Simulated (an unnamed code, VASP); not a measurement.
**AlP in two plane-wave programs**

Wanted: the spread between two codes on one cell, functional and k mesh. The cell is taken from a series of runs on this material, whose earlier steps may have relaxed, scaled, displaced or heated it; both programs get it as it stands.

Main program and level: unnamed code; plane waves, with VASP 6.6.1 beside it; LDA.

**1. Set-up**

The structure is tetragonal, space group I-4m2 (No. 119). The conventional cell has a = 3.804 Å, b = 3.804 Å, c = 5.489 Å, α = 90.00°, β = 90.00°, γ = 90.00°. Nearest to Al lie 4 P at 2.35 Å. Nearest to P lie 4 Al at 2.35 Å. Farther neighbours are not listed.

**2. The unnamed code: zone-centre phonons, LDA**

The unnamed code runs on its PAW soft_1 files.

Second derivatives magnify differences that forces hide, and they need a tight electronic threshold.

Contents of input.yaml:

```yaml
crystal:
  lattice:
    - [0.0, 2.6897795213, 2.744591576]
    - [2.6897795213, 0.0, 2.744591576]
    - [2.6897795213, 2.6897795213, 0.0]
  atoms:
    - { symbol: Al, position: [0.0, 0.0, 0.0] }
    - { symbol: P, position: [0.75, 0.75, 0.75] }
kpoints:
  mp_grid: { grid: [12, 12, 12] }
hamiltonian:
  xc: lda
  pseudopotentials: { kind: paw, paw: { folder: soft_1 }, xc_functional: pbe }
scf:
  occupations: { method: fixed }
output:
  eigenvalues: true
phonons:
  method: dfpt
  dielectric: true
  rigid_motions: translations
```

On the command line:

```console
$ dft run input.yaml --threads 4 --pin off --max-ram 10240MiB --backend cpu --events-out ev --progress --plain --runs-dir out
```

Numbers of over 12 decimals in the logs are rounded to 6 here.

The log of the run:

```text
Engine: dft, x86_64-unknown-linux-gnu
Pseudopotentials: kind: paw
Pseudopotential: Al, paw, valence charge 3, recommended cutoff 420 eV (normal), soft_1/Al.paw
Pseudopotential: P, paw, valence charge 5, recommended cutoff 420 eV (normal), soft_1/P.paw
Functional definition: SPW92
  exchange = slater_x
  correlation = pw_c
Crystal: 2 atoms, lattice volume = 39.714 Å³
Basis set: ecut = 420 eV, 757 PW (Γ), exchange–correlation on 54×54×54 points (8 copies of the dense FFT grid, shifted against one another)
Bands: 8, of which v1, the nominal top of the filled ones, is band 4 counted from 1 (3 counted from 0)
Symmetry: 8 space group operations
k-points: 868 of 1728 (irreducible under 1 space group operation, time reversal used)
Non-local potential: Al, projectors of the file, l = 0: 2, l = 1: 2, l = 2: 1
Non-local potential: P, projectors of the file, l = 0: 2, l = 1: 2, l = 2: 1
PAW form: soft (Blöchl's): semilocal exchange-correlation on the pseudo side does not see the compensation charge
PAW frozen core: Al, regenerated for the run's functional, and the local potential with it (the file was generated under x = pbe(κ = 0.804, μ = 0.219515), c = pbe(β = 0.066725))
PAW frozen core: P, regenerated for the run's functional, and the local potential with it (the file was generated under x = pbe(κ = 0.804, μ = 0.219515), c = pbe(β = 0.066725))
PAW one-centre angular grid: Al, 110 points (default); XC on 64 Gauss nodes
PAW one-centre angular grid: P, 110 points (default); XC on 64 Gauss nodes
Initial density: superposition of atomic densities (chi_scale 0.1, normalization cell, long waves kept (reshape's long-wave potential 0.00 eV rms))
Initial wavefunctions: pseudopotential atomic-orbital guess
Functional: x = slater, c = lda
SCF iter   1: F=—  HF=-1240.429428 eV  |F-HF|=—  |Δ(HF+E_count)|=         —  Δρ=4.58e-2  dr2=1.08e0  ethr=3.10e-3  ⟨swp⟩=5.4  Hψ=51446  notcnv=0  defer=1673
preconditioner: auto → none  [insulator: Δε(μ)=2.053 eV  Ē_g=10.292 eV  n_scr=8 (ndim 8)  ℏωp=16.7 eV  f_vac=0.000  ε∞_Penn≈3.6]
SCF iter   2: F=—  HF=-1240.070573 eV  |F-HF|=—  |Δ(HF+E_count)|=   3.59e-1  Δρ=1.81e-2  dr2=9.10e-2  ethr=3.10e-3  ⟨swp⟩=3.4  Hψ=20102  notcnv=0  defer=1653
SCF iter   3: F=—  HF=-1240.041375 eV  |F-HF|=—  |Δ(HF+E_count)|=   2.92e-2  Δρ=5.92e-3  dr2=1.08e-2  ethr=1.14e-3  ⟨swp⟩=2.0  Hψ=8469  notcnv=0  defer=1709
SCF iter   4: F=—  HF=-1240.037974 eV  |F-HF|=—  |Δ(HF+E_count)|=   3.40e-3  Δρ=5.31e-4  dr2=1.13e-4  ethr=1.35e-4  ⟨swp⟩=3.0  Hψ=10818  notcnv=0  defer=1705
SCF iter   5: F=—  HF=-1240.037942 eV  |F-HF|=—  |Δ(HF+E_count)|=   3.15e-5  Δρ=4.73e-5  dr2=1.15e-6  ethr=1.41e-6  ⟨swp⟩=2.6  Hψ=11961  notcnv=0  defer=1719
SCF iter   6: F=—  HF=-1240.037942 eV  |F-HF|=—  |Δ(HF+E_count)|=   2.29e-7  Δρ=1.60e-5  dr2=7.49e-8  ethr=1.44e-8  ⟨swp⟩=2.3  Hψ=10794  notcnv=0  defer=1248
SCF iter   7: F=—  HF=-1240.037942 eV  |F-HF|=—  |Δ(HF+E_count)|=   2.29e-8  Δρ=1.96e-6  dr2=1.06e-9  ethr=9.37e-10  ⟨swp⟩=2.3  Hψ=10076  notcnv=0  defer=1248
SCF iter   8: F=-1240.037942 eV  HF=-1240.037942 eV  |F-HF|=2.96e-12  |Δ(HF+E_count)|=  2.14e-10  Δρ=1.02e-7  dr2=4.81e-12  ethr=1.25e-12  ⟨swp⟩=10.4  Hψ=58403  notcnv=0
SCF 1 converged in 8 iterations: F = -1240.037942 eV  dr2 = 4.81e-12
  greatest PAW one-centre occupation: 0.771 electrons in one spin orbital (limit 2), on the P atom at site 1 (counted from 0), in its partial waves of l = 0
NSCF: frozen V_eff on 3 k-points
DFPT response loops at Γ: preconditioner auto → none (the input reference at scf.mixing.eps_inf says where Resta's filter doesn't serve); β = 0.50; Broyden in place of MSR1
── the response to a field inside a basis, on 12×12×12 k-points: an SCF that follows is theirs, and a resumed run solves both again ──
Bands: 5, of which v1, the nominal top of the filled ones, is band 4 counted from 1 (3 counted from 0)
k-points: 468 of 1728 (irreducible under 2 space group operations, time reversal used)
Initial density: handed on by an earlier stage of this run
Initial wavefunctions: pseudopotential atomic-orbital guess (no wavefunctions were taken with the density)
Eigensolver: Dense (468 Hₖ)
SCF iter   1: F=—  HF=-1240.037615 eV  |F-HF|=—  |Δ(HF+E_count)|=         —  Δρ=4.23e-5  dr2=1.02e-7  ethr=1.00e-1
preconditioner: auto → none  [insulator: Δε(μ)=1.428 eV  Ē_g=7.803 eV  n_scr=8 (ndim 8)  ℏωp=16.7 eV  f_vac=0.000  ε∞_Penn≈5.6]
SCF iter   2: F=-1240.037615 eV  HF=-1240.037615 eV  |F-HF|=3.97e-8  |Δ(HF+E_count)|=   1.16e-7  Δρ=2.14e-5  dr2=2.58e-8  ethr=1.28e-9
SCF 1 converged in 2 iterations: F = -1240.037615 eV  dr2 = 2.58e-8
DFPT response loops at Γ: mixed as the last ones told, above
SCF converged after 8 iterations
Free energy (F): -1240.037942 eV
Harris-Foulkes:  -1240.037942 eV  (|F-HF|=2.96e-12)
Internal energy: -1240.037942 eV  (E = F + TS)
E sigma→0 (E₀):  -1240.037942 eV
Fermi energy:    5.123512 eV
--- Per-component energies (eV) ---
  E_band       = 4.575346
  E_kinetic    = 92.891586
  E_local      = -78.145987  (includes V_loc(G=0)·N_el)
  E_nonlocal   = 44.728371
  E_hartree    = 24.425992
  E_xc         = -110.185239
  E_vxc        = -91.490889  (∫ρ·V_xc dr)
  E_paw        = -974.696298  (= ΣΔE_a)
  E_vpaw       = -12.259731  (= ΣTr[D̂ρ^β])
  E_aug_tail   = -0.000003  (compensation charges beyond the density's cutoff)
  E_ewald      = -239.229431
  E_core_change = 0.173068  (= ΣΔE_core)
  E_smearing   = -0.000000  (= −TS)
  E_closure    = 0.000000  (closes the sum)
  Σ components = -1240.037942   (vs F -1240.037942, Δ=0.00e0)
--- Band table (eV; the first three rows and the last of 868) ---
  k-point 0: bands = ["-6.5572", "5.0237", "5.1235", "5.1235", "8.3979", "9.5928", "9.5928", "9.6155"]
  k-point 1: bands = ["-6.4776", "4.4390", "4.9826", "5.0557", "8.7375", "9.7198", "9.7356", "9.7865"]
  k-point 2: bands = ["-6.2442", "3.1715", "4.7918", "4.8902", "8.6797", "10.0304", "10.0493", "10.7489"]
  k-point 867: bands = ["-4.8034", "-0.5943", "4.2250", "4.3957", "7.8302", "9.7500", "9.9187", "13.2329"]
--- Phonons (Γ-DFPT): 4 representative perturbations + reference, on 868 of 1728 k-points (Σ response iterations 12) ---
  k mesh reduced under 1 symmetry operation, with k and −k counted as one. Each operation leaves every solved perturbation unchanged. A smaller set is not considered because the run solves the response to a homogeneous field
  ASR residual: 4.078e-5 → 0.000e0 eV/Å²; symmetrization residual: 8.332e-7 eV/Å²
  ASR residual per site (eV/Å²): 2.10e-5 4.08e-5
  Γ frequencies (cm⁻¹): 0.00 0.00 0.00 444.02 444.02 447.56
  ε∞ (high-frequency dielectric tensor):
        8.290121     0.000000    -0.000000
        0.000000     8.290121     0.000000
       -0.000000     0.000000     8.398561
  ε⁰ (static dielectric tensor: ions relaxed, cell fixed):
       10.376573     0.000000    -0.000000
        0.000000    10.376573     0.000000
       -0.000000     0.000000    10.595611
  ε⁰ − ε∞ (ionic part):
        2.086453     0.000000    -0.000000
        0.000000     2.086453     0.000000
       -0.000000     0.000000     2.197050
  softest optical mode at Γ: 444.02 cm⁻¹; the repairs (sum rule, projections) moved no ω² at Γ by more than (0.64 cm⁻¹)²
  Born effective charges Z* (e; rows j = field, columns β = displacement):
    site 0:
         2.18802    0.00000    0.00000
         0.00000    2.18802    0.00000
        -0.00000    0.00000    2.26316
    site 1:
        -2.18802   -0.00000    0.00000
         0.00000   -2.18802   -0.00000
         0.00000   -0.00000   -2.26316
  Z* charge neutrality: 8.629e-4 e pre-enforcement
  solved inside a basis spanned on kpoints, on 12×12×12 k-points, its susceptibility summed on 16×16×16: ε∞ is read to err by 2.4e-2, Z* by 8.2e-3 e (field_mesh: kpoints solves on kpoints); Z* is corrected for what the basis lacks
  optical modes at Γ without the LO–TO term, one row a degenerate level:
      ω (cm⁻¹)  modes    IR ((D/Å)²/amu)
        444.02      2            15.3189
        447.56      1             8.1946
  optical modes at Γ + LO–TO along q̂ = [1.0000, 0.0000, 0.0000]:
      ω (cm⁻¹)  modes    IR ((D/Å)²/amu)
        444.02      1             7.6595
        447.56      1             8.1946
        496.76      1             7.6595
  optical modes at Γ + LO–TO along q̂ = [0.0000, 1.0000, 0.0000]:
      ω (cm⁻¹)  modes    IR ((D/Å)²/amu)
        444.02      1             7.6595
        447.56      1             8.1946
        496.76      1             7.6595
  optical modes at Γ + LO–TO along q̂ = [0.0000, 0.0000, 1.0000]:
      ω (cm⁻¹)  modes    IR ((D/Å)²/amu)
        444.02      2            15.3189
        502.70      1             8.1946
```

Run time: 37 s. Hardware: 4 threads of Intel Xeon Platinum 8488C (Sapphire Rapids), shared host; peak memory 1.2 GiB.

(Continued in part 2 of 2.)

[Lines on the potential files, build, host, timing and source positions are cut from VASP's logs without a mark.]

[Logs are printed without paths, hosts, clocks, repeated set-up lines and the standing remarks that a program may print on its own settings, such as how far it seeks lower states.]

[Hosts, paths, dates, database ids (printed as entryN), source tags and the programs' standing remarks are cut or masked in the printed files.]

[VASP runs that did not converge can be left out without a line of their own.]
